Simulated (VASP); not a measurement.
# ScZn (Pm-3m) in VASP: further runs

The runs below take ScZn through single point, relaxation of cell and atoms, with PBEsol.

Everything below comes from runs of VASP 6.6.1. Logs are shortened: lines on timing, memory, paths and dates and some standing lists are left out, and cuts for length are marked.

## (1) The cell of the first run

The structure is cubic, space group Pm-3m (No. 221). The conventional cell has a = 3.301 Å, b = 3.301 Å, c = 3.301 Å, α = 90.00°, β = 90.00°, γ = 90.00°. Sc (site symmetry m-3m) has 8 Zn at 2.86 Å and 6 Sc at 3.30 Å within 3.8 Å. Within 3.8 Å of Zn (site symmetry m-3m) lie 8 Sc at 2.86 Å and 6 Zn at 3.30 Å.

## (2) Single point, PBEsol

Contents of INCAR:

```
PREC = Accurate ; ENCUT = 520
EDIFF = 1E-6 ; ISMEAR = -1
SIGMA = 0.05 ; LREAL = False
LASPH = True ; NELM = 80
ALGO = Normal ; ISIF = 2
LWAVE = False ; LCHARG = False
GGA = PS ; NBANDS = 18
```

Contents of KPOINTS:

```
Automatic mesh
0
Gamma
  14 14 14
```

Contents of POSCAR:

```
ScZn
1.0
    3.3013801843      0.0000000000      0.0000000000
    0.0000000000      3.3013801843      0.0000000000
    0.0000000000      0.0000000000      3.3013801843
Sc Zn
1 1
Direct
    0.0000000000      0.0000000000      0.0000000000
    0.5000000000      0.5000000000      0.5000000000
```

Potentials or basis: VASP PAW PBE potentials, release 64 (Sc_sv, Zn).

The run is started by

```bash
$ cat potpaw_PBE.64/Sc_sv/POTCAR potpaw_PBE.64/Zn/POTCAR > POTCAR
$ mpirun -np 1 vasp_std > vasp.out
```

OUTCAR:

```text
PREC = Accurate
   ENCUT = 520
   EDIFF = 1E-6
   ISMEAR = -1
   LREAL = False
   LASPH = True
   NELM = 80
   ISIF = 2
   GGA = PS

 ion  position               nearest neighbor table
   1  0.000  0.000  0.000-   2 2.86   2 2.86   2 2.86   2 2.86   2 2.86   2 2.86   2 2.86   2 2.86

   2  0.500  0.500  0.500-   1 2.86   1 2.86   1 2.86   1 2.86   1 2.86   1 2.86   1 2.86   1 2.86

  LATTYP: Found a simple cubic cell.
 ALAT       =     3.3013801843

  Lattice vectors:

 A1 = (   3.3013801843,   0.0000000000,   0.0000000000)
 A2 = (   0.0000000000,   3.3013801843,   0.0000000000)
 A3 = (   0.0000000000,   0.0000000000,   3.3013801843)

Analysis of symmetry for initial positions (statically):
=====================================================================
 Subroutine PRICEL returns:
 Original cell was already a primitive cell.

 Routine SETGRP: Setting up the symmetry group for a
 simple cubic supercell.

 Subroutine GETGRP returns: Found 48 space group operations
 (whereof 48 operations were pure point group operations)
 out of a pool of 48 trial point group operations.

The static configuration has the point symmetry O_h .

Analysis of symmetry for dynamics (positions and initial velocities):
=====================================================================
 Subroutine PRICEL returns:
 Original cell was already a primitive cell.

 Routine SETGRP: Setting up the symmetry group for a
 simple cubic supercell.

 Subroutine GETGRP returns: Found 48 space group operations
 (whereof 48 operations were pure point group operations)
 out of a pool of 48 trial point group operations.

The dynamic configuration has the point symmetry O_h .

 Subroutine INISYM returns: Found 48 space group operations
 (whereof 48 operations are pure point group operations),
 and found     1 'primitive' translations

----------------------------------------------------------------------------------------

                                     Primitive cell

  volume of cell :      35.9821

  direct lattice vectors                    reciprocal lattice vectors
     3.301380184  0.000000000  0.000000000     0.302903617  0.000000000  0.000000000
     0.000000000  3.301380184  0.000000000     0.000000000  0.302903617  0.000000000
     0.000000000  0.000000000  3.301380184     0.000000000  0.000000000  0.302903617

  length of vectors
     3.301380184  3.301380184  3.301380184     0.302903617  0.302903617  0.302903617

  position of ions in fractional coordinates (direct lattice)
     0.000000000  0.000000000  0.000000000
[... 77 lines left out ...]
   NELM   =     80;   NELMIN=  2; NELMDL= -5     # of ELM steps
   EDIFF  = 0.1E-05   stopping-criterion for ELM
   LREAL  =      F    real-space projection
   EDIFFG = 0.1E-04   stopping-criterion for IOM
   NSW    =      0    number of steps for IOM
   IBRION =     -1    ionic relax: 0-MD 1-quasi-New 2-CG
   NFREE  =      0    steps in history (QN), initial steepest desc. (CG)
   ISIF   =      2    stress and relaxation
   ISYM   =      2    0-nonsym 1-usesym 2-fastsym
   POTIM  = 0.5000    time-step for ionic-motion
   TEBEG  =    0.0;   TEEND  =   0.0 temperature during run
   PSTRESS=    0.0 pullay stress
   NELECT =      23.0000    total number of electrons
   NUPDOWN=      -1.0000    fix difference up-down
   EMIN   =  10.00;   EMAX   =-10.00  energy-range for DOS
   EFERMI =   0.00;   METHOD = LEGACY
   ISMEAR =    -1;   SIGMA  =   0.05  broadening in eV -4-tet -1-fermi 0-gaus
   EFERMI_NEDOS =   21; number of points for ismear=-14 and -15
   IALGO  =     38    algorithm
   IMIX   =      4    mixing-type and parameters
     AMIX     =   0.40;   BMIX     =  1.00
     AMIX_MAG =   1.60;   BMIX_MAG =  1.00
  volume/ion in A,a.u.               =      17.99       121.41
  Fermi-wavevector in a.u.,A,eV,Ry     =   1.410226  2.664940 27.058396  1.988736
  Thomas-Fermi vector in A             =   2.532201
   LORBIT       =      0    0 simple, 1 ext, 2 COOP (PROOUT), +10 PAW based schemes
   GGA     = PS    functional components
   LHFCALC =     F    Hartree Fock is set to
   AEXX    =    0.0000 exact exchange contribution
   IVDW    =     0    specifies the selected vdW correction
   LEPSILON=     F    determine dielectric tensor
   LRPA    =     F    only Hartree local field effects (RPA)
 non-spin polarized calculation
  energy-cutoff  :      520.00
  volume of cell :       35.98
 maximum number of plane-waves:       992
 NGX is ok and might be reduce to    28
   NGX = 13   NGY = 13   NGZ = 13

 number of electron      23.0000013 magnetization

 Free energy of the ion-electron system (eV)
  ---------------------------------------------------
  ext. energy  EPLUGINS =         0.00000000
  ---------------------------------------------------
  free energy    TOTEN  =        -8.96929166 eV

  energy without entropy =       -8.95313954  energy(sigma->0) =       -8.96121560

 E-fermi :   3.7879     XC(G=0): -11.1385

 val. band max:        3.7723003988   @ k =   0.1429   0.1429   0.0000
 cond. band min:       3.7901195730   @ k =   0.1429   0.1429   0.0714
 fundamental gap:      0.0178191743
 Fermi energy:         3.7878987845

 k-point     1 :       0.0000    0.0000    0.0000
  band No.  band energies     occupation
      1     -45.5426      2.00000
      2     -24.1757      2.00000
      3     -24.1757      2.00000
      4     -24.1757      2.00000
      5      -4.0044      2.00000
      6      -3.4306      2.00000
[... 481 lines left out ...]
      5      -3.3359      2.00000
      6      -3.2835      2.00000
[... 10 lines left out ...]
     17      10.1280      0.00000
     18      13.3035      0.00000

 [... further k-points ...]

------------------------ aborting loop because EDIFF is reached ----------------------------------------

  FORCE on cell =-STRESS in cart. coord.  units (eV):
  Direction    XX          YY          ZZ          XY          YZ          ZX
  --------------------------------------------------------------------------------------
  -------------------------------------------------------------------------------------
  Total        0.0363366      0.0363366      0.0363366      0.0000000      0.0000000      0.0000000
  in kB        1.6179629      1.6179629      1.6179629      0.0000000      0.0000000      0.0000000
  external PRESSURE =       1.6179629 kB  Pullay stress =       0.0000000 kB

 VOLUME and BASIS-vectors are now :
 -----------------------------------------------------------------------------
  energy-cutoff  :      520.00
  volume of cell :       35.98
      direct lattice vectors                 reciprocal lattice vectors
     3.301380184  0.000000000  0.000000000     0.302903617  0.000000000  0.000000000
     0.000000000  3.301380184  0.000000000     0.000000000  0.302903617  0.000000000
     0.000000000  0.000000000  3.301380184     0.000000000  0.000000000  0.302903617

 POSITION                                       TOTAL-FORCE (eV/Angst)
 -----------------------------------------------------------------------------------
      0.00000      0.00000      0.00000         0.000000      0.000000      0.000000
      1.65069      1.65069      1.65069         0.000000      0.000000      0.000000
 -----------------------------------------------------------------------------------
    total drift:                                0.000000      0.000000      0.000000

  FREE ENERGIE OF THE ION-ELECTRON SYSTEM (eV)
  ---------------------------------------------------
  free  energy   TOTEN  =        -8.9692916596 eV

  energy  without entropy=       -8.9531395430  energy(sigma->0) =       -8.96121560
```

OSZICAR:

```text
N       E                     dE             d eps       ncg     rms          rms(c)
DAV:   1     0.152059902240E+03    0.15206E+03   -0.10790E+04  4376   0.159E+03
DAV:   2    -0.414562993131E+01   -0.15621E+03   -0.15391E+03  4328   0.394E+02
DAV:   3    -0.100992658280E+02   -0.59536E+01   -0.59057E+01  5872   0.925E+01
DAV:   4    -0.101756587800E+02   -0.76393E-01   -0.76292E-01  5730   0.947E+00
DAV:   5    -0.101775669121E+02   -0.19081E-02   -0.19081E-02  5710   0.137E+00    0.742E+00
DAV:   6    -0.905787746617E+01    0.11197E+01   -0.28688E+00  5628   0.230E+01    0.236E+00
DAV:   7    -0.898208709023E+01    0.75790E-01   -0.36789E-01  5776   0.553E+00    0.859E-01
DAV:   8    -0.897321698154E+01    0.88701E-02   -0.26185E-02  5690   0.238E+00    0.602E-01
DAV:   9    -0.896937570851E+01    0.38413E-02   -0.40335E-03  4532   0.823E-01    0.733E-02
DAV:  10    -0.896930627977E+01    0.69429E-04   -0.10015E-03  5628   0.345E-01    0.299E-02
DAV:  11    -0.896929255162E+01    0.13728E-04   -0.11626E-04  5660   0.107E-01    0.693E-03
DAV:  12    -0.896929165958E+01    0.89204E-06   -0.38626E-06  5570   0.249E-02
   1 F= -.89692917E+01 E0= -.89612156E+01  d E =-.161521E-01
```

stdout:

```text
POSCAR found type information on POSCAR ScZn
 POSCAR found :  2 types and       2 ions
 scaLAPACK will be used
 -----------------------------------------------------------------------------
|                                                                             |
|                                                                             |
|     You enforced a specific xc type in the INCAR file but a different       |
|     I HOPE YOU KNOW WHAT YOU ARE DOING!                                     |
|                                                                             |
 -----------------------------------------------------------------------------

 LDA part: xc-table for (Slater+PW92), standard interpolation
 POSCAR, INCAR and KPOINTS ok, starting setup
 FFT: planning ... GRIDC
 FFT: planning ... GRID_SOFT
 FFT: planning ... GRID
 WAVECAR not read
 entering main loop
```

Run time: 96 s. Hardware: 1 thread of Oxide Virtual Turin-like, shared host; peak memory 0.18 GiB.

Results:

| Property | Result |
| --- | --- |
| Free energy | -8.9693 eV |
| Pressure | 0.2 GPa |
| Band gap on the k mesh | zero (an odd number of electrons rules out a gap without spin polarisation) |

Levels at points of the mesh, in eV from the Fermi level:
| k point | band 8 | band 9 | band 10 | band 11 | band 12 | band 13 | band 14 | band 15 | band 16 | band 17 |
| --- | --- | --- | --- | --- | --- | --- | --- | --- | --- | --- |
| (0.00, 0.00, 0.00) | -6.89 | -6.89 | -6.89 | 0.08 | 0.08 | 3.07 | 3.07 | 3.07 | 5.60 | 5.60 |
| (0.50, 0.00, 0.00) | -6.96 | -6.86 | -4.43 | -3.70 | 0.37 | 1.26 | 1.26 | 3.10 | 4.11 | 9.91 |
| (0.50, 0.50, 0.00) | -7.02 | -6.71 | -3.61 | -0.58 | -0.58 | 0.28 | 2.22 | 2.22 | 3.83 | 5.59 |
| (0.50, 0.50, 0.50) | -6.70 | -6.70 | -1.77 | -1.77 | -1.77 | 0.94 | 3.90 | 3.90 | 5.21 | 5.21 |

Caveat: the PAW data sets were made with another functional, which shifts forces and pressure a little.

## (3) Single point, PBEsol

INCAR is that of step 2.

Contents of KPOINTS:

```
regular mesh
0
Gamma
  14 14 14
```

Contents of POSCAR:

```
ScZn
1.0
    3.3013802593      0.0000000000      0.0000000000
    0.0000000000      3.3013802593      0.0000000000
    0.0000000000      0.0000000000      3.3013802593
Sc Zn
1 1
Direct
    0.0000000000      0.0000000000      0.0000000000
    0.5000000000      0.5000000000      0.5000000000
```

Potentials or basis: VASP PAW PBE potentials, release 64 (Sc_sv, Zn).

The run is started by

```bash
$ cat potpaw_PBE.64/Sc_sv/POTCAR potpaw_PBE.64/Zn/POTCAR > POTCAR
$ mpirun -np 1 vasp_std > vasp.out
```

It took 96 s on 1 thread of Oxide Virtual Turin-like, shared host; peak memory 0.18 GiB.

The run converged. Its results:

| Property | Result |
| --- | --- |
| Free energy | -8.9693 eV |
| Pressure | 0.2 GPa |
| Band gap on the k mesh | zero (an odd number of electrons rules out a gap without spin polarisation) |

Levels at points of the mesh, in eV from the Fermi level:
| k point | band 8 | band 9 | band 10 | band 11 | band 12 | band 13 | band 14 | band 15 | band 16 | band 17 |
| --- | --- | --- | --- | --- | --- | --- | --- | --- | --- | --- |
| (0.00, 0.00, 0.00) | -6.89 | -6.89 | -6.89 | 0.08 | 0.08 | 3.07 | 3.07 | 3.07 | 5.60 | 5.60 |
| (0.50, 0.00, 0.00) | -6.96 | -6.86 | -4.43 | -3.70 | 0.37 | 1.26 | 1.26 | 3.10 | 4.11 | 9.91 |
| (0.50, 0.50, 0.00) | -7.02 | -6.71 | -3.61 | -0.58 | -0.58 | 0.28 | 2.22 | 2.22 | 3.83 | 5.59 |
| (0.50, 0.50, 0.50) | -6.70 | -6.70 | -1.77 | -1.77 | -1.77 | 0.94 | 3.90 | 3.90 | 5.21 | 5.21 |

Caveat: the PAW data sets were made with another functional, which shifts forces and pressure a little.

## (4) Relaxation of cell and atoms, PBEsol

This run uses another cell than the first one, of 18.80 Å³/atom.

Contents of INCAR:

```
PREC     = Accurate       # precision mode
ENCUT    = 600            # plane-wave cutoff, eV
EDIFF    = 1E-6           # SCF threshold, eV
ISMEAR   = -1             # smearing method
SIGMA    = 0.05           # smearing width, eV
LREAL    = F              # projectors in reciprocal space
LASPH    = T              # aspherical terms in the spheres
NELM     = 60             # most SCF steps
ALGO     = Normal         # electronic algorithm
ISIF     = 3              # what is computed and relaxed
LWAVE    = F              # write WAVECAR
LCHARG   = F              # write CHGCAR
GGA      = PS             # functional
IBRION   = 2              # ionic algorithm
NSW      = 100            # ionic steps
EDIFFG   = -0.002         # ionic threshold
```

Contents of KPOINTS:

```
Automatic mesh
0
Gamma
  14 14 14
```

Contents of POSCAR:

```
ScZn
1.0
    3.3500000000      0.0000000000      0.0000000000
    0.0000000000      3.3500000000      0.0000000000
    0.0000000000      0.0000000000      3.3500000000
Sc Zn
1 1
Direct
    0.0000000000      0.0000000000      0.0000000000
    0.5000000000      0.5000000000      0.5000000000
```

The run is started by

```bash
$ cat potpaw_PBE.64/Sc_sv/POTCAR potpaw_PBE.64/Zn/POTCAR > POTCAR
$ mpirun -np 1 vasp_std > vasp.out
```

Run time: 5.8 min. Hardware: 1 thread of Oxide Virtual Turin-like, shared host; peak memory 0.21 GiB.

It converged, with:

| Item | Value |
| --- | --- |
| Free energy | -8.9700 eV |
| Relaxed volume | 18.04 Å³/atom |
| Relaxed cell | a = 3.304 Å, b = 3.304 Å, c = 3.304 Å, α = 90.00°, β = 90.00°, γ = 90.00° |
| Space group after relaxing (to 0.1 Å) | Pm-3m (No. 221) |
| Energy gained by relaxing | 7.8 meV/atom |
| Ionic steps | 5 |
| Pressure after relaxing | 0.0 GPa |
| Band gap on the k mesh | zero (an odd number of electrons rules out a gap without spin polarisation) |

Step by step:
```tsv
step	energy change (eV)	largest force (eV/Å)	pressure (GPa)	volume (Å³)
1	0.0000	0.0000	-3.21	37.60
2	-0.0139	0.0000	1.25	35.58
3	-0.0157	0.0000	-0.11	36.08
4	-0.0157	0.0000	0.06	36.04
5	-0.0157	0.0000	0.01	36.07
```

Final structure:
```
Sc Zn
1.0
     3.30407    0.00000    0.00000
     0.00000    3.30407    0.00000
     0.00000    0.00000    3.30407
Sc Zn
1 1
Cartesian
  0.0000 0.0000 0.0000
  1.6520 1.6520 1.6520
```

Levels at points of the mesh, in eV from the Fermi level:
| k point | band 10 | band 11 | band 12 | band 13 | band 14 | band 15 |
| --- | --- | --- | --- | --- | --- | --- |
| (0.00, 0.00, 0.00) | -6.89 | 0.08 | 0.08 | 3.06 | 3.06 | 3.06 |
| (0.50, 0.00, 0.00) | -4.43 | -3.70 | 0.37 | 1.26 | 1.26 | 3.09 |
| (0.50, 0.50, 0.00) | -3.61 | -0.58 | -0.58 | 0.27 | 2.22 | 2.22 |
| (0.50, 0.50, 0.50) | -1.76 | -1.76 | -1.76 | 0.93 | 3.89 | 3.89 |

Caveat: the PAW data sets were made with another functional, which shifts forces and pressure a little.

## (5) Relaxation of cell and atoms, PBEsol

This run uses another cell than the first one, of 18.80 Å³/atom.

Contents of INCAR:

```
SYSTEM = ScZn
PREC = Accurate
ENCUT = 600
EDIFF = 1E-6
ISMEAR = -1
SIGMA = 0.05
LREAL = .FALSE.
LASPH = .TRUE.
NELM = 80
ALGO = Normal
ISIF = 3
LWAVE = .FALSE.
LCHARG = .FALSE.
GGA = PS
IBRION = 2
NSW = 100
EDIFFG = -0.05
```

Contents of KPOINTS:

```
Automatic mesh
0
G
  14 14 14
  0 0 0
```

POSCAR is that of step 4.

The run is started by

```bash
$ cat potpaw_PBE.64/Sc_sv/POTCAR potpaw_PBE.64/Zn/POTCAR > POTCAR
$ mpirun -np 1 vasp_std > vasp.out
```

Run time: 3.6 min. Hardware: 1 thread of Oxide Virtual Turin-like, shared host; peak memory 0.21 GiB.

It converged, with:

```
Free energy                           : -8.9700 eV
Relaxed volume                        : 18.04 Å³/atom
Relaxed cell                          : a = 3.304 Å, b = 3.304 Å, c = 3.304 Å, α = 90.00°, β = 90.00°, γ = 90.00°
Space group after relaxing (to 0.1 Å) : Pm-3m (No. 221)
Energy gained by relaxing             : 7.8 meV/atom
Ionic steps                           : 3
Pressure after relaxing               : -0.1 GPa
Band gap on the k mesh                : zero (an odd number of electrons rules out a gap without spin polarisation)
```

Step by step:
```csv
step,energy change (eV),largest force (eV/Å),pressure (GPa),volume (Å³)
1,0.0000,0.0000,-3.21,37.60
2,-0.0139,0.0000,1.25,35.58
3,-0.0157,0.0000,-0.11,36.08
```

Final structure:
```
CELL_PARAMETERS angstrom
3.30437 0.00000 0.00000
0.00000 3.30437 0.00000
0.00000 0.00000 3.30437
ATOMIC_POSITIONS crystal
Sc 0.00000 0.00000 0.00000
Zn 0.50000 0.50000 0.50000
```

Levels at points of the mesh, in eV from the Fermi level:
| k point | band 8 | band 9 | band 10 | band 11 | band 12 | band 13 | band 14 | band 15 |
| --- | --- | --- | --- | --- | --- | --- | --- | --- |
| (0.00, 0.00, 0.00) | -6.89 | -6.89 | -6.89 | 0.08 | 0.08 | 3.06 | 3.06 | 3.06 |
| (0.50, 0.00, 0.00) | -6.96 | -6.86 | -4.43 | -3.70 | 0.37 | 1.26 | 1.26 | 3.09 |
| (0.50, 0.50, 0.00) | -7.02 | -6.70 | -3.61 | -0.58 | -0.58 | 0.27 | 2.22 | 2.22 |
| (0.50, 0.50, 0.50) | -6.70 | -6.70 | -1.76 | -1.76 | -1.76 | 0.93 | 3.89 | 3.89 |

Caveat: the PAW data sets were made with another functional, which shifts forces and pressure a little.
